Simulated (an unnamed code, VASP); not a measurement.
**MoS2: VASP beside the unnamed code**

Aim: how closely do two programs agree when they are given the same cell, functional and k mesh?

Program: the unnamed code. Level of theory: plane waves, with VASP 6.6.1 beside it; single point at PBE, single point at r2SCAN and single point at LDA. Results are calculated unless marked as measured.

**1. Starting point**

The structure is trigonal, space group R3m (No. 160). The conventional cell has a = 3.160 Å, b = 3.160 Å, c = 18.450 Å, α = 90.00°, β = 90.00°, γ = 120.00°. Mo has 6 S at 2.39 Å nearest. Nearest to S lie 3 Mo at 2.39 Å. Nearest to S lie 3 Mo at 2.39 Å. Farther neighbours and most contacts between anions are not listed.

Structure file:

```xyz
3
Lattice="1.5800 0.9122 6.1500 -1.5800 0.9122 6.1500 0.0000 -1.8244 6.1500" Properties=species:S:1:pos:R:3 pbc="T T T"
Mo    0.0000    0.0000    0.0000
S     0.0000    0.0000    7.6936
S     0.0000    0.0000    4.6125
```

**2. VASP: single point, PBE**

With cell and atoms fixed, the geometry can't cause a difference; cores, projectors, grids and the points listed under the comparison can.

Lines of VASP's logs that name or quote its potential files are left out.

Contents of INCAR:

```
SYSTEM = MoS2
PREC = Accurate
ENCUT = 400
EDIFF = 1E-07
NELM = 100
ISMEAR = 0
SIGMA = 0.05
LREAL = .FALSE.
ALGO = Normal
GGA = PE
NBANDS = 19
LORBIT = 11
LWAVE = .FALSE.
LCHARG = .FALSE.
KPAR = 4
```

Contents of POSCAR:

```
MoS2
1.0
    1.5800000000      0.9122134253      6.1500000000
   -1.5800000000      0.9122134253      6.1500000000
    0.0000000000     -1.8244268506      6.1500000000
Mo S
1 2
Direct
    0.0000000000      0.0000000000      0.0000000000
    0.4170000000      0.4170000000      0.4170000000
    0.2500000000      0.2500000000      0.2500000000
```

Contents of KPOINTS:

```
Automatic mesh
0
Gamma
8 8 8
0 0 0
```

PAW data sets: Mo_sv and S (PBE family, release 64).

The run is started by

```sh
$ mpirun -np 4 vasp_std
```

Numbers of over 12 decimals in the logs are rounded to 6 here.

What it wrote:

```text
[banner, memory and clock lines left out]
running    4 mpi-ranks, on    1 nodes
 distrk:  each k-point on    1 cores,    4 groups
 distr:  one band on    1 cores,    1 groups

 POSCAR found type information on POSCAR MoS
 POSCAR found :  2 types and       3 ions
 LDA part: xc-table for (Slater+PW92), standard interpolation
 POSCAR, INCAR and KPOINTS ok, starting setup
 FFT: planning ... GRIDC
 FFT: planning ... GRID_SOFT
 FFT: planning ... GRID
 WAVECAR not read
 entering main loop
       N       E                     dE             d eps       ncg     rms          rms(c)
DAV:   1     0.152421439253E+03    0.15242E+03   -0.11803E+04  2534   0.106E+03
DAV:   2    -0.175652587352E+02   -0.16999E+03   -0.16597E+03  3126   0.293E+02
DAV:   3    -0.231665626839E+02   -0.56013E+01   -0.55610E+01  3047   0.505E+01
DAV:   4    -0.232257434356E+02   -0.59181E-01   -0.59158E-01  3118   0.552E+00
DAV:   5    -0.232265697072E+02   -0.82627E-03   -0.82624E-03  3030   0.622E-01    0.252E+01
DAV:   6    -0.221358431740E+02    0.10907E+01   -0.10546E+01  2612   0.204E+01    0.916E+00
DAV:   7    -0.218785382637E+02    0.25730E+00   -0.37408E+00  2542   0.116E+01    0.602E+00
DAV:   8    -0.217797524436E+02    0.98786E-01   -0.51144E-01  2800   0.459E+00    0.179E+00
DAV:   9    -0.217811395658E+02   -0.13871E-02   -0.22804E-02  3020   0.949E-01    0.608E-01
DAV:  10    -0.217799745697E+02    0.11650E-02   -0.94537E-03  2796   0.666E-01    0.119E-01
DAV:  11    -0.217799893620E+02   -0.14792E-04   -0.45605E-04  2803   0.155E-01    0.456E-02
DAV:  12    -0.217799802095E+02    0.91525E-05   -0.10187E-04  2883   0.668E-02    0.265E-02
   1 F= -.21780000E+02 E0= -.21780000E+02  d E =-.215426E-19
```

Parts of OUTCAR (step 2):

```text
ion  position               nearest neighbor table
   1  0.000  0.000  0.000-   3 2.39   3 2.39   3 2.39   2 2.39   2 2.39   2 2.39
   2  0.417  0.417  0.417-   1 2.39   1 2.39   1 2.39
   3  0.250  0.250  0.250-   1 2.39   1 2.39   1 2.39

  LATTYP: Found a trigonal (rhomboedric) cell.
 ALAT       =     6.4149071181
 COS(alpha) =     0.8786713335

 Subroutine GETGRP returns: Found  6 space group operations
 (whereof  6 operations were pure point group operations)

The static configuration has the point symmetry C_3v.

 Found     65 irreducible k-points:

   k-points           NKPTS =     65   k-points in BZ     NKDIM =     65   number of bands    NBANDS=     19

   dimension x,y,z NGX =    42 NGY =   42 NGZ =   42
   dimension x,y,z NGXF=    84 NGYF=   84 NGZF=   84

   ENCUT  =  400.0 eV  29.40 Ry    5.42 a.u.  10.46 10.46 10.46*2*pi/ulx,y,z

   NELECT =      26.0000    total number of electrons

 k-points in reciprocal lattice and weights: Automatic mesh
   0.00000000  0.00000000  0.00000000       0.002
   0.12500000 -0.00000000  0.00000000       0.012
   0.25000000 -0.00000000  0.00000000       0.012
   0.37500000 -0.00000000  0.00000000       0.012
   0.50000000 -0.00000000  0.00000000       0.006
   0.12500000  0.12500000  0.00000000       0.012
   0.25000000  0.12500000  0.00000000       0.023
   0.37500000  0.12500000 -0.00000000       0.023
   0.50000000  0.12500000  0.00000000       0.023
[...]
-0.37500000  0.50000000  0.37500000       0.012
   0.50000000  0.50000000  0.50000000       0.002

 average (electrostatic) potential at core
       1 -74.6320       2 -84.3936       3 -84.3906

 E-fermi :   7.9585

 k-point     1 :       0.0000    0.0000    0.0000
  band No.  band energies     occupation
    ...
      9       4.1846      2.00000
     10       5.3169      2.00000
     11       5.3169      2.00000
     12       6.3874      2.00000
     13       6.4894      2.00000
     14       9.6814      0.00000
     15       9.6814      0.00000
     16      10.1014      0.00000
     17      10.1014      0.00000
     18      13.1629      0.00000
    ...

 k-point     2 :       0.1250   -0.0000    0.0000
  band No.  band energies     occupation
    ...
      9       4.4336      2.00000
     10       4.5854      2.00000
     11       4.9630      2.00000
     12       6.3792      2.00000
     13       6.6371      2.00000
     14       9.4268      0.00000
     15       9.6423      0.00000
     16       9.8479      0.00000
     17      10.0725      0.00000
     18      14.1758      0.00000
    ...

 k-point     3 :       0.2500   -0.0000    0.0000
  band No.  band energies     occupation
    ...
      9       3.4712      2.00000
     10       4.2976      2.00000
     11       5.0661      2.00000
     12       5.9804      2.00000
     13       6.1271      2.00000
     14       8.8991      0.00000
     15       9.4298      0.00000
     16      10.2555      0.00000
     17      10.6983      0.00000
     18      15.0601      0.00000
    ...

  Total        1.3757213      1.3757213      2.1514534      0.0000000      0.0000000      0.0000000
  in kB       41.4439483     41.4439483     64.8130728      0.0000000      0.0000000      0.0000000
  external PRESSURE =      49.2336565 kB  Pullay stress =       0.0000000 kB

  energy-cutoff  :      400.00
  volume of cell :       53.18
      direct lattice vectors                 reciprocal lattice vectors
     1.580000000  0.912213425  6.150000000     0.316455696  0.182705781  0.054200542
    -1.580000000  0.912213425  6.150000000    -0.316455696  0.182705781  0.054200542
     0.000000000 -1.824426851  6.150000000     0.000000000 -0.365411563  0.054200542

 POSITION                                       TOTAL-FORCE (eV/Angst)
 -----------------------------------------------------------------------------------
      0.00000      0.00000      0.00000         0.000000      0.000000      0.086393
      0.00000      0.00000      7.69365         0.000000     -0.000000      0.422619
      0.00000      0.00000      4.61250         0.000000     -0.000000     -0.509012
 -----------------------------------------------------------------------------------
    total drift:                                0.000000     -0.000000      0.000083

  FREE ENERGIE OF THE ION-ELECTRON SYSTEM (eV)
  ---------------------------------------------------
  free  energy   TOTEN  =       -21.7800004515 eV

  energy  without entropy=      -21.7800004515  energy(sigma->0) =      -21.78000045

 total charge
# of ion       s       p       d       tot
------------------------------------------
    1        2.297   6.231   3.983  12.511
    2        1.365   2.349   0.000   3.714
    3        1.365   2.352   0.000   3.717
--------------------------------------------------
tot          5.027  10.932   3.983  19.942

[... 3 further parts left out ...]
```

This run has no spin polarisation, so a moment on Mo, if there is one, isn't seen. The gap is read on the k-mesh alone, so it is an upper bound where the band edges lie off the mesh. LASPH is off, so gradient terms of the non-spherical density inside the spheres are left out; for open d or f shells this can shift gaps and moments.

**3. The unnamed code: single point, PBE**

The unnamed code runs on its default PAW (the set named soft_2) files.

The same cell, functional, mesh and smearing now go to the unnamed code, which takes its cutoff from its data sets.

Contents of input.yaml:

```yaml
crystal:
  lattice:
    - [1.58, 0.9122134253, 6.15]
    - [-1.58, 0.9122134253, 6.15]
    - [0.0, -1.8244268506, 6.15]
  atoms:
    - { symbol: Mo, position: [0.0, 0.0, 0.0] }
    - { symbol: S, position: [0.417, 0.417, 0.417] }
    - { symbol: S, position: [0.25, 0.25, 0.25] }
hamiltonian:
  xc: pbe
  pseudopotentials: { kind: paw }
kpoints:
  mp_grid: { grid: [8, 8, 8] }
scf:
  occupations: { method: gaussian, width: 0.05 }
  n_extra_bands: 4
output:
  forces: true
  stress: true
  eigenvalues: true
```

The run is started by

```sh
$ dft run input.yaml --threads 2 --pin off --max-ram 4608MiB --backend cpu --events-out ev --progress --plain --runs-dir out
```

What it wrote:

```text
basis.fft_grid_basis auto: the FFT boxes are laid along the combinations [[1, 0, -1], [0, 1, -1], [0, 0, 1]] of the cell's own vectors, 3.160, 3.160 and 6.415 Å long. The dense box has 24×24×45 points. Along the cell's own vectors, as sized, it would have 45×45×45, 3.52 times as many. Of the 6 symmetry operations that the crystal satisfies within crystal.symmetry.tolerance (time reversal apart; of a slab, those that  [...]
scf.n_extra_bands = 4 over 13 filled bands (N_el = 26.0): the run solves 17 bands
Engine: dft, aarch64-unknown-linux-gnu
Pseudopotentials: kind: paw
Pseudopotential: Mo, paw, valence charge 14, recommended cutoff 420 eV (normal), Mo.paw
Pseudopotential: S, paw, valence charge 6, recommended cutoff 420 eV (normal), S.paw
Functional definition: PBE
  parameter kappa = 0.804
  parameter beta = 0.066725
  exchange = pbe_x(kappa = kappa, mu = beta*pi^2/3)
  correlation = pbe_c(beta = beta)
Crystal: 3 atoms, lattice volume = 53.184 Å³
Basis set: ecut = 420 eV, 1011 PW (Γ), FFT grids on a1−a3, a2−a3, a3, exchange–correlation on 48×48×90 points (8 copies of the dense FFT grid, shifted against one another)
Bands: 17, of which v1, the nominal top of the filled ones, is band 13 counted from 1 (12 counted from 0)
Symmetry: 6 space group operations
Space group: R3m (ITA 160), of the structure as read, at distance tolerance 3.8e-5 Å
k-points: 65 of 512 (time reversal used)
Non-local potential: Mo, projectors of the file, l = 0: 3, l = 1: 2, l = 2: 2, l = 3: 1
Non-local potential: S, projectors of the file, l = 0: 2, l = 1: 2, l = 2: 2
PAW form: soft (Blöchl's): semilocal exchange-correlation on the pseudo side does not see the compensation charge
PAW one-centre angular grid: Mo, 590 points (default); XC on 64 Gauss nodes
PAW one-centre angular grid: S, 110 points (default); XC on 64 Gauss nodes
Initial density: superposition of atomic densities (neutral atoms: chi_scale 0, normalization atom), corrected by the library's trained network
Initial wavefunctions: pseudopotential atomic-orbital guess
Functional: x = pbe(κ = 0.804, μ = 0.219515), c = pbe(β = 0.066725)
SCF iter   1: F=—  HF=-6762.745948 eV  |F-HF|=—  |Δ(HF+E_count)|=         —  Δρ=5.54e-3  dr2=3.90e-3  ethr=1.77e-3  ⟨swp⟩=6.0  Hψ=6137  notcnv=0
preconditioner: auto → none  [insulator: Δε(μ)=1.031 eV  Ē_g=8.245 eV  σ=0.050 eV  W_gap=1.00  n_scr=16 (ndim 8)  ℏωp=21.6 eV  f_vac=0.016  D(μ)=0.00/eV (n_scr^D=0)  ε∞_Penn≈7.9]
SCF iter   2: F=—  HF=-6762.750194 eV  |F-HF|=—  |Δ(HF+E_count)|=   4.25e-3  Δρ=2.92e-3  dr2=1.61e-3  ethr=1.50e-5  ⟨swp⟩=2.0  Hψ=2231  notcnv=0
SCF iter   3: F=—  HF=-6762.752888 eV  |F-HF|=—  |Δ(HF+E_count)|=   2.69e-3  Δρ=2.25e-3  dr2=7.22e-3  ethr=6.21e-6  ⟨swp⟩=2.6  Hψ=2008  notcnv=0  recentre
SCF iter   4: F=—  HF=-6762.752181 eV  |F-HF|=—  |Δ(HF+E_count)|=   7.07e-4  Δρ=4.09e-4  dr2=1.09e-4  ethr=6.21e-6  ⟨swp⟩=2.0  Hψ=1555  notcnv=0
SCF iter   5: F=—  HF=-6762.752188 eV  |F-HF|=—  |Δ(HF+E_count)|=   6.61e-6  Δρ=1.15e-4  dr2=1.73e-5  ethr=4.19e-7  ⟨swp⟩=2.0  Hψ=1602  notcnv=0
SCF iter   6: F=—  HF=-6762.752187 eV  |F-HF|=—  |Δ(HF+E_count)|=   1.04e-6  Δρ=5.33e-5  dr2=1.09e-6  ethr=6.67e-8  ⟨swp⟩=2.2  Hψ=1469  notcnv=0
SCF iter   7: F=-6762.752188 eV  HF=-6762.752188 eV  |F-HF|=1.25e-7  |Δ(HF+E_count)|=   8.14e-7  Δρ=1.58e-5  dr2=8.70e-8  ethr=3.85e-10  ⟨swp⟩=4.2  Hψ=5102  notcnv=0
SCF 1 converged in 7 iterations: F = -6762.752188 eV  dr2 = 8.70e-8
  greatest PAW one-centre occupation: 0.998 electrons in one spin orbital (limit 2), on the Mo atom at site 0 (counted from 0), in its partial waves of l = 0
SCF converged after 7 iterations
Free energy (F): -6762.752188 eV
Harris-Foulkes:  -6762.752188 eV  (|F-HF|=1.25e-7)
Internal energy: -6762.752188 eV  (E = F + TS)
E sigma→0 (E₀):  -6762.752188 eV
Fermi energy:    11.604030 eV
--- Per-component energies (eV) ---
  E_band       = -154.287959
  E_kinetic    = 657.952857
  E_local      = -1989.403999  (includes V_loc(G=0)·N_el)
  E_nonlocal   = 199.331236
  E_hartree    = 768.660864
  E_xc         = -379.222760
  E_vxc        = -405.973803  (∫ρ·V_xc dr)
  E_paw        = -4401.667826  (= ΣΔE_a)
  E_vpaw       = -153.508006  (= ΣTr[D̂ρ^β])
  E_aug_tail   = 0.000037  (compensation charges beyond the density's cutoff)
  E_ewald      = -1618.402598
  E_smearing   = -0.000000  (= −TS)
  E_closure    = 0.000000  (closes the sum)
  Σ components = -6762.752188   (vs F -6762.752188, Δ=0.00e0)
--- Forces (eV/Å), atoms counted from 1 ---
  atom   1  Mo     0.00000000     0.00000000     0.08654524
  atom   2  S      0.00000000     0.00000000     0.43535606
  atom   3  S     -0.00000000    -0.00000000    -0.52194748
  max |Σ_I F_I| component: 4.62e-5 eV/Å
--- Stress (GPa, compression-positive) ---
        4.552147       0.000000       0.000000
        0.000000       4.552147       0.000000
        0.000000       0.000000       6.956008
  P = ⅓ Tr σ = 5.3534 GPa (53.534 kbar)
--- Band table (eV; the first three rows and the last of 65) ---
  k-point 0: bands = [... 9 lower, 8.7431, 8.7431, 9.8204, 9.9177, 13.1093, 13.1093, 13.5304, 13.5304]
  k-point 1: bands = [... 9 lower, 8.0133, 8.3893, 9.8095, 10.0712, 12.8544, 13.0638, 13.2761, 13.5001]
  k-point 2: bands = [... 9 lower, 7.7240, 8.4901, 9.4167, 9.5586, 12.3243, 12.8565, 13.6699, 14.1254]
  k-point 64: bands = [... 9 lower, 7.5933, 8.7704, 8.7704, 11.0947, 13.2047, 13.2047, 13.3971, 13.3971]
```

Run time: 3 s. Hardware: 2 threads of Arm Neoverse V2, shared host; peak memory 0.36 GiB; 5.7 s of CPU time.

The run ends at a pressure of 5.35 GPa, with forces up to 0.52 eV/Å.

**4. Differences**

Known differences besides the potentials themselves: the cutoff is 420 eV in the unnamed code and 400 eV in VASP; VASP leaves aspherical gradient terms in its spheres out (LASPH is not set), the unnamed code keeps them. Total energies have different zeros and are not compared.

Both answers:

```
              quantity  unnamed  VASP  difference
        pressure (GPa)    5.35   4.92       +0.43
gap on the k mesh (eV)   1.025  1.034      -0.009
```

Forces (eV/Å; atoms numbered as in POSCAR):

```
atom       unnamed x, y, z          VASP x, y, z
 Mo1   0.000, 0.000, 0.087   0.000, 0.000, 0.086
  S2   0.000, 0.000, 0.435   0.000, 0.000, 0.423
  S3  0.000, 0.000, -0.522  0.000, 0.000, -0.509
```

The forces differ by 6.0 meV/Å r.m.s., which is 2.7 % of the r.m.s. force of 0.22 eV/Å (both taken over all components). A gap on the mesh is an upper bound, since the band edges may lie between its points.

**5. VASP: single point, r2SCAN**

A single point gives forces, pressure and levels at one fixed geometry, so differences don't come from the geometry; what else differs is listed under the comparison.

Contents of INCAR:

```
SYSTEM = MoS2
PREC = Accurate
ENCUT = 400
EDIFF = 1E-07
NELM = 100
ISMEAR = 0
SIGMA = 0.05
LREAL = .FALSE.
ALGO = Normal
METAGGA = R2SCAN
LASPH = .TRUE.
NBANDS = 40
LWAVE = .FALSE.
LCHARG = .FALSE.
KPAR = 4
LOPTICS = .TRUE.
NEDOS = 2000
CSHIFT = 0.15
```

POSCAR is that of step 2.

Contents of KPOINTS:

```
Automatic mesh
0
Gamma
12 12 12
0 0 0
```

The run is started by

```sh
$ mpirun -np 4 vasp_std
```

What it wrote:

```text
[banner, memory and clock lines left out]
running    4 mpi-ranks, on    1 nodes
[...]
|                                                                             |
|               ----> ADVICE to this user running VASP <----                  |
|                                                                             |
|     You enforced a specific xc type in the INCAR file but a different       |
|     [... a line on the potential file left out ...]
|     I HOPE YOU KNOW WHAT YOU ARE DOING!                                     |
|                                                                             |

 LDA part: xc-table for (None), standard interpolation
 POSCAR, INCAR and KPOINTS ok, starting setup
[...]
entering main loop
       N       E                     dE             d eps       ncg     rms          rms(c)
DAV:   1     0.137439118510E+03    0.13744E+03   -0.10321E+04 15224   0.516E+02
DAV:   2    -0.494338759572E+02   -0.18687E+03   -0.17880E+03 17984   0.184E+02
DAV:   3    -0.546007594663E+02   -0.51669E+01   -0.51257E+01 18512   0.296E+01
DAV:   4    -0.546264974387E+02   -0.25738E-01   -0.25736E-01 17384   0.230E+00
[...]
DAV:  13    -0.450102800315E+02   -0.51433E-05   -0.61076E-06 17680   0.118E-02    0.118E-02
DAV:  14    -0.450102802490E+02   -0.21747E-06   -0.21240E-07 18880   0.212E-03    0.259E-03
DAV:  15    -0.450102802722E+02   -0.23236E-07   -0.23789E-08 11584   0.761E-04
   1 F= -.45010280E+02 E0= -.45010280E+02  d E =-.234627E-12
 optical routines
 imaginary and real dielectric function
 direction            1
 direction            2
 direction            3
```

Hardware: 4 MPI ranks of Intel Xeon 6975P-C (Granite Rapids), shared host.

Parts of OUTCAR (step 5):

```text
  Total        1.2300464      1.2300464      1.5026378      0.0000000      0.0000000      0.0000000
  in kB       37.0554572     37.0554572     45.2673419      0.0000000      0.0000000      0.0000000
  external PRESSURE =      39.7927521 kB  Pullay stress =       0.0000000 kB

 POSITION                                       TOTAL-FORCE (eV/Angst)
 -----------------------------------------------------------------------------------
      0.00000      0.00000      0.00000         0.000000      0.000000      0.087343
      0.00000      0.00000      7.69365         0.000000      0.000000      0.279432
      0.00000      0.00000      4.61250         0.000000     -0.000000     -0.366775
 -----------------------------------------------------------------------------------
    total drift:                               -0.000000     -0.000000     -0.000027

  FREE ENERGIE OF THE ION-ELECTRON SYSTEM (eV)
  ---------------------------------------------------
  free  energy   TOTEN  =       -45.0102802722 eV

  energy  without entropy=      -45.0102802722  energy(sigma->0) =      -45.01028027

[... 1 part as in an earlier step ...]

[... 2 further parts left out ...]
[key lines of the parts left out:]
E-fermi :   7.7715
```

The PAW data sets were made with PBE, which is usual practice but a small mismatch for other functionals.

**6. The unnamed code: single point, r2SCAN**

The same cell, functional, mesh and smearing now go to the unnamed code, which takes its cutoff from its data sets.

input.yaml, the sections that differ from step 3:

```yaml
hamiltonian:
  xc: r2scan
  pseudopotentials: { kind: paw }
kpoints:
  mp_grid: { grid: [12, 12, 12] }
output:
  forces: true
  stress: true
  eigenvalues: true
  write_density: true
  write_potential: true
  elf: true
  volumetric_format: npy
# crystal, scf: as in step 3
```

The run is started by

```sh
$ dft run input.yaml --threads 2 --pin off --max-ram 4608MiB --backend cpu --events-out ev --progress --plain --runs-dir out
```

What it wrote:

```text
[...]
Crystal: 3 atoms, lattice volume = 53.184 Å³
Basis set: ecut = 500 eV, 1349 PW (Γ), FFT grids on a1−a2, a2, −a2+a3, exchange–correlation on 96×192×96 points (64 copies of the dense FFT grid, shifted against one another)
Bands: 17, of which v1, the nominal top of the filled ones, is band 13 counted from 1 (12 counted from 0)
Symmetry: 6 space group operations
[...]
--- Band table (eV; the first three rows and the last of 189) ---
  k-point 0: bands = [... 9 lower, 8.4912, 8.4912, 9.6053, 9.7849, 13.1484, 13.1484, 13.5625, 13.5625]
  k-point 1: bands = [... 9 lower, 8.0890, 8.3154, 9.6591, 9.8865, 13.0844, 13.2220, 13.3251, 13.4549]
  k-point 2: bands = [... 9 lower, 7.7619, 7.9029, 9.5643, 9.8010, 12.5929, 13.1517, 13.2613, 13.7739]
  k-point 188: bands = [... 9 lower, 7.3143, 8.5205, 8.5205, 10.9946, 13.2472, 13.2472, 13.4237, 13.4237]
[key lines of the parts left out:]
SCF converged after 9 iterations
Free energy (F): -6782.132223 eV
Fermi energy:    11.483802 eV
P = ⅓ Tr σ = 4.1803 GPa (41.803 kbar)
```

The job ended after 31 s (2 threads; peak memory 0.61 GiB).

The run ends at a pressure of 4.18 GPa, with forces up to 0.36 eV/Å.

(Continued in part 2 of 2.)

[Lines on the potential files, build, host, timing and source positions are cut from VASP's logs without a mark.]

[Logs are printed without paths, hosts, clocks, repeated set-up lines and the standing remarks that a program may print on its own settings, such as how far it seeks lower states.]

[Hosts, paths, dates, database ids (printed as entryN), source tags and the programs' standing remarks are cut or masked in the printed files.]
